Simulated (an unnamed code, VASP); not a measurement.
## Rh (Rhodium) in two plane-wave programs

Aim: how closely do two programs agree when they are given the same cell, functional and k mesh? The cell comes out of the VASP series on this material, whose earlier steps may have relaxed, scaled or displaced it; both programs get it as it stands.

Main program and level: unnamed code; plane waves, with VASP 6.6.1 beside it; relaxation of cell and atoms at PBEsol with D3(BJ).

## Step 1: The structure

Symmetry: Fm-3m, No. 225, cubic system. Conventional cell: a = 3.748 Å, b = 3.748 Å, c = 3.748 Å, α = 90.00°, β = 90.00°, γ = 90.00°. Nearest to Rh lie 12 Rh at 2.65 Å.

Coordinates:

```
Rh
1.0
     0.00000    1.87404    1.87404
     1.87404    0.00000    1.87404
     1.87404    1.87404    0.00000
Rh
1
Direct
  0.00000 0.00000 0.00000
```

## Step 2: VASP: relaxation of cell and atoms, PBEsol with D3(BJ)

The relaxed volume is the usual yardstick between codes: its relative difference is about their pressure difference at one cell divided by the bulk modulus.

Lines of VASP's logs that name or quote its potential files are left out.

Contents of INCAR:

```
SYSTEM = Rh
PREC = Accurate
ENCUT = 450
EDIFF = 1E-06
NELM = 100
ISMEAR = 1
SIGMA = 0.1
LREAL = .FALSE.
ALGO = Normal
GGA = PS
IVDW = 12
LORBIT = 11
LWAVE = .FALSE.
LCHARG = .FALSE.
KPAR = 2
IBRION = 2
NSW = 50
ISIF = 3
EDIFFG = -0.01
```

Contents of POSCAR:

```
Rh
1.0
    0.0000000000      1.8740440452      1.8740440452
    1.8740440452      0.0000000000      1.8740440452
    1.8740440452      1.8740440452      0.0000000000
Rh
1
Direct
    0.0000000000      0.0000000000      0.0000000000
```

Contents of KPOINTS:

```
Automatic mesh
0
Gamma
12 12 12
0 0 0
```

Potentials, in the order of the species: Rh_pv (PBE family, release 64).

On the command line:

```
> mpirun -np 2 vasp_std
```

Numbers of over 12 decimals in the logs are rounded to 6 here.

The log of the run:

```text
[banner, memory and clock lines left out]
running    2 mpi-ranks, on    1 nodes
 distrk:  each k-point on    1 cores,    2 groups
 distr:  one band on    1 cores,    1 groups

 POSCAR found type information on POSCAR Rh
 POSCAR found :  1 types and       1 ions
|                                                                             |
|               ----> ADVICE to this user running VASP <----                  |
|                                                                             |
|     You enforced a specific xc type in the INCAR file but a different       |
|     [... a line on the potential file left out ...]
|     I HOPE YOU KNOW WHAT YOU ARE DOING!                                     |
|                                                                             |

 LDA part: xc-table for (Slater+PW92), standard interpolation
 POSCAR, INCAR and KPOINTS ok, starting setup
 FFT: planning ... GRIDC
 FFT: planning ... GRID_SOFT
 FFT: planning ... GRID
 WAVECAR not read
 entering main loop
       N       E                     dE             d eps       ncg     rms          rms(c)
DAV:   1     0.103206773226E+03    0.10321E+03   -0.87377E+03  1592   0.132E+03
DAV:   2    -0.743534635441E+01   -0.11064E+03   -0.10598E+03  1632   0.366E+02
DAV:   3    -0.876039800787E+01   -0.13251E+01   -0.13165E+01  1833   0.457E+01
DAV:   4    -0.876819430660E+01   -0.77963E-02   -0.77959E-02  1748   0.361E+00
DAV:   5    -0.876830843162E+01   -0.11413E-03   -0.11412E-03  1805   0.403E-01    0.122E+01
DAV:   6    -0.816532199381E+01    0.60299E+00   -0.13224E+00  1659   0.174E+01    0.397E+00
DAV:   7    -0.813905548631E+01    0.26267E-01   -0.35259E-02  1821   0.249E+00    0.173E+00
DAV:   8    -0.813405966371E+01    0.49958E-02   -0.51459E-03  1644   0.119E+00    0.296E-01
DAV:   9    -0.813377296796E+01    0.28670E-03   -0.20042E-04  1821   0.239E-01    0.234E-02
DAV:  10    -0.813377791000E+01   -0.49420E-05   -0.25309E-06  1656   0.222E-02    0.435E-03
DAV:  11    -0.813377799623E+01   -0.86230E-07   -0.40974E-07   933   0.988E-03
   1 F= -.87692846E+01 E0= -.87692822E+01  d E =-.876928E+01
 curvature:   0.00 expect dE= 0.000E+00 dE for cont linesearch  0.000E+00
 trial: gam= 0.00000 g(F)=  0.235E-62 g(S)=  0.592E-04 ort = 0.000E+00 (trialstep = 0.100E+01)
 search vector abs. value=  0.592E-04
 bond charge predicted
       N       E                     dE             d eps       ncg     rms          rms(c)
DAV:   1    -0.813435522988E+01   -0.57732E-03   -0.38190E-02  1656   0.328E+00    0.377E-01
DAV:   2    -0.813186097392E+01    0.24943E-02   -0.58152E-03  1653   0.117E+00    0.628E-02
DAV:   3    -0.813183156017E+01    0.29414E-04   -0.10314E-04  1782   0.143E-01    0.341E-02
DAV:   4    -0.813184162895E+01   -0.10069E-04   -0.19139E-05  1680   0.596E-02    0.266E-03
DAV:   5    -0.813184125583E+01    0.37313E-06   -0.39733E-07  1062   0.102E-02
   2 F= -.87692291E+01 E0= -.87692217E+01  d E =0.555707E-04
 trial-energy change:    0.000056  1 .order    0.000054   -0.000059    0.000168
 step:   0.2607(harm=  0.2607)  dis= 0.00000  next Energy=    -8.769292 (dE=-0.771E-05)
 bond charge predicted
       N       E                     dE             d eps       ncg     rms          rms(c)
DAV:   1    -0.813467280409E+01   -0.28312E-02   -0.20920E-02  1665   0.243E+00    0.275E-01
DAV:   2    -0.813331614052E+01    0.13567E-02   -0.31883E-03  1638   0.867E-01    0.476E-02
DAV:   3    -0.813329669577E+01    0.19445E-04   -0.56049E-05  1782   0.105E-01    0.254E-02
DAV:   4    -0.813329552603E+01    0.11697E-05   -0.10441E-05  1680   0.440E-02    0.196E-03
DAV:   5    -0.813329566077E+01   -0.13474E-06   -0.23789E-07   933   0.791E-03
   3 F= -.87692919E+01 E0= -.87692882E+01  d E =-.722816E-05
 curvature:  -0.13 expect dE=-0.545E-07 dE for cont linesearch -0.545E-07
 trial: gam= 0.00000 g(F)=  0.563E-62 g(S)=  0.418E-06 ort =-0.497E-05 (trialstep = 0.852E+00)
 search vector abs. value=  0.418E-06
 reached required accuracy - stopping structural energy minimisation
```

From OUTCAR (step 2):

```text
ion  position               nearest neighbor table
   1  0.000  0.000  0.000-

  LATTYP: Found a face centered cubic cell.
 ALAT       =     3.7480880904

 Subroutine GETGRP returns: Found 48 space group operations
 (whereof 48 operations were pure point group operations)

The static configuration has the point symmetry O_h .

 Found     72 irreducible k-points:

   k-points           NKPTS =     72   k-points in BZ     NKDIM =     72   number of bands    NBANDS=     11

   dimension x,y,z NGX =    18 NGY =   18 NGZ =   18
   dimension x,y,z NGXF=    36 NGYF=   36 NGZF=   36

   ENCUT  =  450.0 eV  33.07 Ry    5.75 a.u.   4.58  4.58  4.58*2*pi/ulx,y,z

   NELECT =      15.0000    total number of electrons

 k-points in reciprocal lattice and weights: Automatic mesh
   0.00000000  0.00000000  0.00000000       0.001
   0.08333333  0.00000000  0.00000000       0.005
   0.16666667  0.00000000  0.00000000       0.005
   0.25000000  0.00000000  0.00000000       0.005
   0.33333333  0.00000000  0.00000000       0.005
   0.41666667  0.00000000  0.00000000       0.005
   0.50000000  0.00000000  0.00000000       0.002
   0.08333333  0.08333333  0.00000000       0.003
   0.16666667  0.08333333  0.00000000       0.014
[...]
-0.33333333  0.50000000  0.16666667       0.007
  -0.25000000  0.50000000  0.25000000       0.003

 Edisp (eV)   -0.63739

 average (electrostatic) potential at core
       1 -70.0395

 E-fermi :  12.6303

 k-point     1 :       0.0000    0.0000    0.0000
  band No.  band energies     occupation
    ...
      5       9.2596      2.00000
      6       9.2596      2.00000
      7       9.2596      2.00000
      8      11.5240      2.00000
      9      11.5240      2.00000
     10      28.4810      0.00000
     11      34.1843      0.00000

 k-point     2 :       0.0833    0.0000    0.0000
  band No.  band energies     occupation
    ...
      5       9.1306      2.00000
      6       9.3727      2.00000
      7       9.3727      2.00000
      8      11.4610      2.00000
      9      11.4610      2.00000
     10      28.9135      0.00000
     11      32.7368      0.00000

 k-point     3 :       0.1667    0.0000    0.0000
  band No.  band energies     occupation
    ...
      5       8.9033      2.00000
      6       9.6024      2.00000
      7       9.6024      2.00000
      8      11.4046      2.00000
      9      11.4046      2.00000
     10      29.8795      0.00000
     11      30.4001      0.00000

 Edisp (eV)   -0.63600

  Total       0.00170     0.00170     0.00170     0.00000     0.00000     0.00000
  in kB       0.20699     0.20699     0.20699     0.00000     0.00000     0.00000
  external pressure =        0.21 kB  Pullay stress =        0.00 kB

  energy-cutoff  :      450.00
  volume of cell :       13.15
      direct lattice vectors                 reciprocal lattice vectors
     0.000000000  1.873567407  1.873567407    -0.266870569  0.266870569  0.266870569
     1.873567407  0.000000000  1.873567407     0.266870569 -0.266870569  0.266870569
     1.873567407  1.873567407  0.000000000     0.266870569  0.266870569 -0.266870569

 POSITION                                       TOTAL-FORCE (eV/Angst)
 -----------------------------------------------------------------------------------
      0.00000      0.00000      0.00000         0.000000     -0.000000      0.000000
 -----------------------------------------------------------------------------------
    total drift:                                0.000000     -0.000000      0.000000

  FREE ENERGIE OF THE ION-ELECTRON SYSTEM (eV)
  ---------------------------------------------------
  free  energy   TOTEN  =        -8.7692918751 eV

  energy  without entropy=       -8.7692807739  energy(sigma->0) =       -8.76928817

 reached required accuracy - stopping structural energy minimisation

 total charge
# of ion       s       p       d       tot
------------------------------------------
    1        0.430   6.338   7.089  13.858

[... 3 further parts left out ...]
```

This run has no spin polarisation. Its electron count is odd, so without a moment it is a metal by construction. Dispersion corrections of this kind ignore metallic screening and tend to overbind metals. The run keeps the 48 symmetry operations of its start, so it cannot find a distortion of lower symmetry.

## Step 3: unnamed code: relaxation of cell and atoms, PBEsol with D3(BJ)

The unnamed code runs on its default PAW (the set named soft_2) files.

The same cell, functional, mesh and smearing now go to the unnamed code, which takes its cutoff from its data sets.

Contents of input.yaml:

```yaml
crystal:
  lattice:
    - [0.0, 1.8740440452, 1.8740440452]
    - [1.8740440452, 0.0, 1.8740440452]
    - [1.8740440452, 1.8740440452, 0.0]
  atoms:
    - { symbol: Rh, position: [0.0, 0.0, 0.0] }
hamiltonian:
  xc: pbesol
  pseudopotentials: { kind: paw }
  dispersion: d3bj
kpoints:
  mp_grid: { grid: [12, 12, 12] }
scf:
  occupations: { method: methfessel_paxton, width: 0.1 }
relax:
  f_tol: 0.01
  max_steps: 60
  cell: { stress_tol: 0.05 }
output:
  forces: true
  stress: true
```

On the command line:

```
> dft run input.yaml --threads 4 --pin off --max-ram 9216MiB --backend cpu --events-out ev --progress --plain --runs-dir out
```

The log of the run:

```text
Engine: dft, aarch64-unknown-linux-gnu
Pseudopotentials: kind: paw
Pseudopotential: Rh, paw, valence charge 17, recommended cutoff 420 eV (normal), Rh.paw
Functional definition: PBEsol
  exchange = pbesol_x
  correlation = pbesol_c
Crystal: 1 atoms, lattice volume = 13.163 Å³
Basis set: ecut = 420 eV, 259 PW (Γ), exchange–correlation on 36×36×36 points (8 copies of the dense FFT grid, shifted against one another)
Bands: 13, of which v1, the nominal top of the filled ones, is band 9 counted from 1 (8 counted from 0)
Symmetry: 48 space group operations
Space group: Fm-3m (ITA 225), of the structure as read, at distance tolerance 2.4e-5 Å
k-points: 72 of 1728
Non-local potential: Rh, projectors of the file, l = 0: 3, l = 1: 2, l = 2: 2, l = 3: 1
PAW form: soft (Blöchl's): semilocal exchange-correlation on the pseudo side does not see the compensation charge
PAW frozen core: Rh, regenerated for the run's functional, and the local potential with it (the file was generated under x = pbe(κ = 0.804, μ = 0.219515), c = pbe(β = 0.066725))
PAW one-centre angular grid: Rh, 590 points (default); XC on 64 Gauss nodes
Initial density: superposition of atomic densities (neutral atoms: chi_scale 0, normalization atom), corrected by the library's trained network
Initial wavefunctions: pseudopotential atomic-orbital guess
Functional: x = pbesol(κ = 0.804, μ = 0.123457), c = pbesol(β = 0.046)
SCF iter   1: F=—  HF=-6339.382065 eV  |F-HF|=—  |Δ(HF+E_count)|=         —  Δρ=1.11e-2  dr2=1.26e-2  ethr=1.77e-3  ⟨swp⟩=4.8  Hψ=5150  notcnv=0
preconditioner: auto → none  [metal: Δε(μ)=0.030 eV  Ē_g=14.444 eV  σ=0.100 eV  W_gap=0.25  n_scr=0 (ndim 8)  ℏωp=30.7 eV  f_vac=0.000  D(μ)=0.98/eV (n_scr^D=14)]
SCF iter   2: F=—  HF=-6339.378467 eV  |F-HF|=—  |Δ(HF+E_count)|=   3.60e-3  S|Δr|=    0.00e0  Δρ=3.96e-3  dr2=1.10e-3  ethr=7.43e-5  ⟨swp⟩=2.7  Hψ=2124  notcnv=0  defer=10
SCF iter   3: F=—  HF=-6339.378150 eV  |F-HF|=—  |Δ(HF+E_count)|=   3.17e-4  S|Δr|=    0.00e0  Δρ=1.56e-3  dr2=5.99e-5  ethr=6.44e-6  ⟨swp⟩=2.4  Hψ=1352  notcnv=0  defer=10
SCF iter   4: F=—  HF=-6339.378144 eV  |F-HF|=—  |Δ(HF+E_count)|=   6.38e-6  S|Δr|=    0.00e0  Δρ=9.11e-5  dr2=3.05e-7  ethr=3.53e-7  ⟨swp⟩=2.0  Hψ=1523  notcnv=0  defer=10
SCF iter   5: F=-6339.378144 eV  HF=-6339.378144 eV  |F-HF|=2.01e-9  |Δ(HF+E_count)|=  1.00e-10  S|Δr|=    0.00e0  Δρ=2.11e-5  dr2=1.04e-8  ethr=5.88e-10  ⟨swp⟩=4.0  Hψ=3091  notcnv=0
SCF 1 converged in 5 iterations: F = -6339.378144 eV  dr2 = 1.04e-8
  greatest PAW one-centre occupation: 1.000 electrons in one spin orbital (limit 2), on the Rh atom at site 0 (counted from 0), in its partial waves of l = 0
relax step   1: F+E_penalty+E_count = -6339.37814382 eV  Δ(F+E_penalty+E_count) = +0.000e0 eV  max|allowed force component| = 0.000e0 eV/Å  Δτ_max = 0.0000 Å  P = -0.029 GPa  Ω = 13.163 Å³  (5 SCF iters, dr2 threshold 1.00e-7 eV, accepted)
Initial density: handed on by an earlier stage of this run
Initial wavefunctions: pseudopotential atomic-orbital guess (no wavefunctions were taken with the density)
iter 1 solved again at ethr=8.38e-9 eV; its pass at ethr=3.10e-3 eV (dr2=1.42e-6 eV) is discarded
SCF iter   1: F=—  HF=-6339.378143 eV  |F-HF|=—  |Δ(HF+E_count)|=         —  Δρ=2.10e-5  dr2=1.03e-8  ethr=8.38e-9  ⟨swp⟩=3.2  Hψ=7929  notcnv=0
preconditioner: auto → none  [insulator: Δε(μ)=0.129 eV  Ē_g=14.445 eV  σ=0.100 eV  W_gap=0.60  n_scr=0 (ndim 8)  ℏωp=30.7 eV  f_vac=0.000  D(μ)=1.03/eV (n_scr^D=14)  ε∞_Penn≈5.5]
SCF iter   2: F=—  HF=-6339.378144 eV  |F-HF|=—  |Δ(HF+E_count)|=   8.90e-7  S|Δr|=    0.00e0  Δρ=1.04e-5  dr2=2.25e-9  ethr=6.07e-11  ⟨swp⟩=2.2  Hψ=1271  notcnv=0
SCF iter   3: F=—  HF=-6339.378144 eV  |F-HF|=—  |Δ(HF+E_count)|=   1.33e-9  S|Δr|=    0.00e0  Δρ=2.81e-6  dr2=6.04e-10  ethr=1.32e-11  ⟨swp⟩=2.0  Hψ=1554  notcnv=0
SCF iter   4: F=-6339.378144 eV  HF=-6339.378144 eV  |F-HF|=9.09e-13  |Δ(HF+E_count)|=  1.22e-10  S|Δr|=    0.00e0  Δρ=4.29e-7  dr2=5.89e-12  ethr=1.00e-12  ⟨swp⟩=4.2  Hψ=4299  notcnv=0
SCF 2 converged in 4 iterations: F = -6339.378144 eV  dr2 = 5.89e-12
relax step   2: F+E_penalty+E_count = -6339.37814382 eV  Δ(F+E_penalty+E_count) = -1.317e-9 eV  max|allowed force component| = 0.000e0 eV/Å  Δτ_max = 0.0000 Å  P = -0.029 GPa  Ω = 13.163 Å³  stress off target by 2.93e-2 GPa  SCF on the basis re-selected at this cell (its energy is not comparable with the rows above)  (4 SCF iters)
basis re-selected at this cell: Δ(F+E_penalty+E_count) = -1.317e-9 eV, ΔP = -0.000 GPa vs the last step (what re-selecting the basis moved, of the pressure what is left beyond the Pulay correction that the steps carried, after the strain that the cell walked since its last selection, with what the two solves' SCF thresholds leave and, on support functions, any second-order correction that the steps lacked; it is no measure of the basis error at this ecutwfc). This SCF's stress stands 2.93e-2 GPa from its target on what of the cell is left free (relax.cell.stress_tol is 5.00e-2 GPa) and its largest allowed force component is 0.00e0 eV/Å (relax.f_tol is 1.00e-2 eV/Å): [rest of the remark cut]
SCF converged after 4 iterations
Stability not checked: this state was not tested for a lower state beside it, because cold or Methfessel-Paxton smearing, or corrected tetrahedra, fill the levels in a way that the test cannot read (fill_not_monotonic; see scf.lower_state_search)
Free energy (F): -6339.378144 eV
Harris-Foulkes:  -6339.378144 eV  (|F-HF|=9.09e-13)
Internal energy: -6339.378122 eV  (E = F + TS)
E sigma→0 (E₀):  -6339.378138 eV
Entropy (-TS):   -0.000022 eV (-0.022 meV/atom)
Fermi energy:    23.564450 eV
--- Per-component energies (eV) ---
  E_band       = -68.956083
  E_kinetic    = 574.607044
  E_local      = -1509.585528  (includes V_loc(G=0)·N_el)
  E_nonlocal   = 356.161121
  E_hartree    = 530.110941
  E_xc         = -221.246282
  E_vxc        = -278.813382  (∫ρ·V_xc dr)
  E_paw        = -3523.783387  (= ΣΔE_a)
  E_vpaw       = -271.548010  (= ΣTr[D̂ρ^β])
  E_aug_tail   = 0.000785  (compensation charges beyond the density's cutoff)
  E_ewald      = -2545.283328
  E_disp       = -0.635688  (pairwise vdW)
  E_core_change = 0.276200  (= ΣΔE_core)
  E_smearing   = -0.000022  (= −TS)
  E_closure    = -0.000000  (closes the sum)
  Σ components = -6339.378144   (vs F -6339.378144, Δ=0.00e0)
--- Forces (eV/Å), atoms counted from 1 ---
  atom   1  Rh     0.00000000     0.00000000    -0.00000000
  max |Σ_I F_I| component: 8.22e-32 eV/Å
--- Stress (GPa, compression-positive) ---
       -0.029336      -0.000000       0.000000
       -0.000000      -0.029336      -0.000000
       -0.000000       0.000000      -0.029336
  P = ⅓ Tr σ = -0.0293 GPa (-0.293 kbar)
--- Relaxed structure (1 steps of the walk, 1 accepted, 1 SCFs on fresh bases) ---
  F+E_penalty+E_count = -6339.37814382 eV   max|allowed force component| = 0.000e0 eV/Å   (the final SCF, on the basis selected at the relaxed cell)
  cell:  # Å, volume = 13.1634 Å³
    - [0.0, 1.8740440452, 1.8740440452]
    - [1.8740440452, 0.0, 1.8740440452]
    - [1.8740440452, 1.8740440452, 0.0]
  atoms:
    - { symbol: Rh, position: [0.0, 0.0, 0.0] }
```

Run time: 0.57 s. Hardware: 4 threads of Arm Neoverse V2, shared host; peak memory 0.26 GiB; 1.4 s of CPU time.

## Step 4: Comparison

Known differences besides the PAW data sets themselves: both relaxations stop at a tolerance, which leaves soft axes loose, and VASP keeps its plane-wave basis; the data sets hold 17 valence electrons in the unnamed code (default PAW (the set named soft_2) files) and 15 in VASP; the cutoff is 420 eV in the unnamed code and 450 eV in VASP; the unnamed code makes its cores anew for this functional, VASP keeps those of its PBE data sets; VASP leaves aspherical gradient terms in its spheres out (LASPH is not set), the unnamed code keeps them; the unnamed code adds a Pulay correction to the stress that steers its cell, VASP none. Total energies have different zeros and are not compared.

The two programs side by side:

| quantity | unnamed code | VASP | difference |
| --- | --- | --- | --- |
| volume (Å³) | 13.16 | 13.15 | +0.08 % |
| edge a after relaxation, in the typed setting (Å) | 2.650 | 2.650 | +0.03 % |

The walks stopped with -0.03 GPa left in the unnamed code and 0.02 GPa in VASP; each walk ends within a tolerance, so the volume difference is uncertain by about these residues over the bulk modulus, most in soft cells.

## Step 5: Summary of results

```json
{"difference in volume (relaxation of cell and atoms, PBEsol with D3(BJ))": "0.076 %"}
```

What this shows: The difference in volume is 0.076 % (relaxation of cell and atoms, PBEsol with D3(BJ)), within the 1.2 % picked in this series as the mark of a large difference, as far as the stopping tolerances let one tell. Differences of this kind measure data sets and numerical settings, not the functional's error against experiment.

[Lines on the potential files, build, host, timing and source positions are cut from VASP's logs without a mark.]

[Logs are printed without paths, hosts, clocks, repeated set-up lines and the standing remarks that a program may print on its own settings, such as how far it seeks lower states.]

[Hosts, paths, dates, database ids (printed as entryN), source tags and the programs' standing remarks are cut or masked in the printed files.]
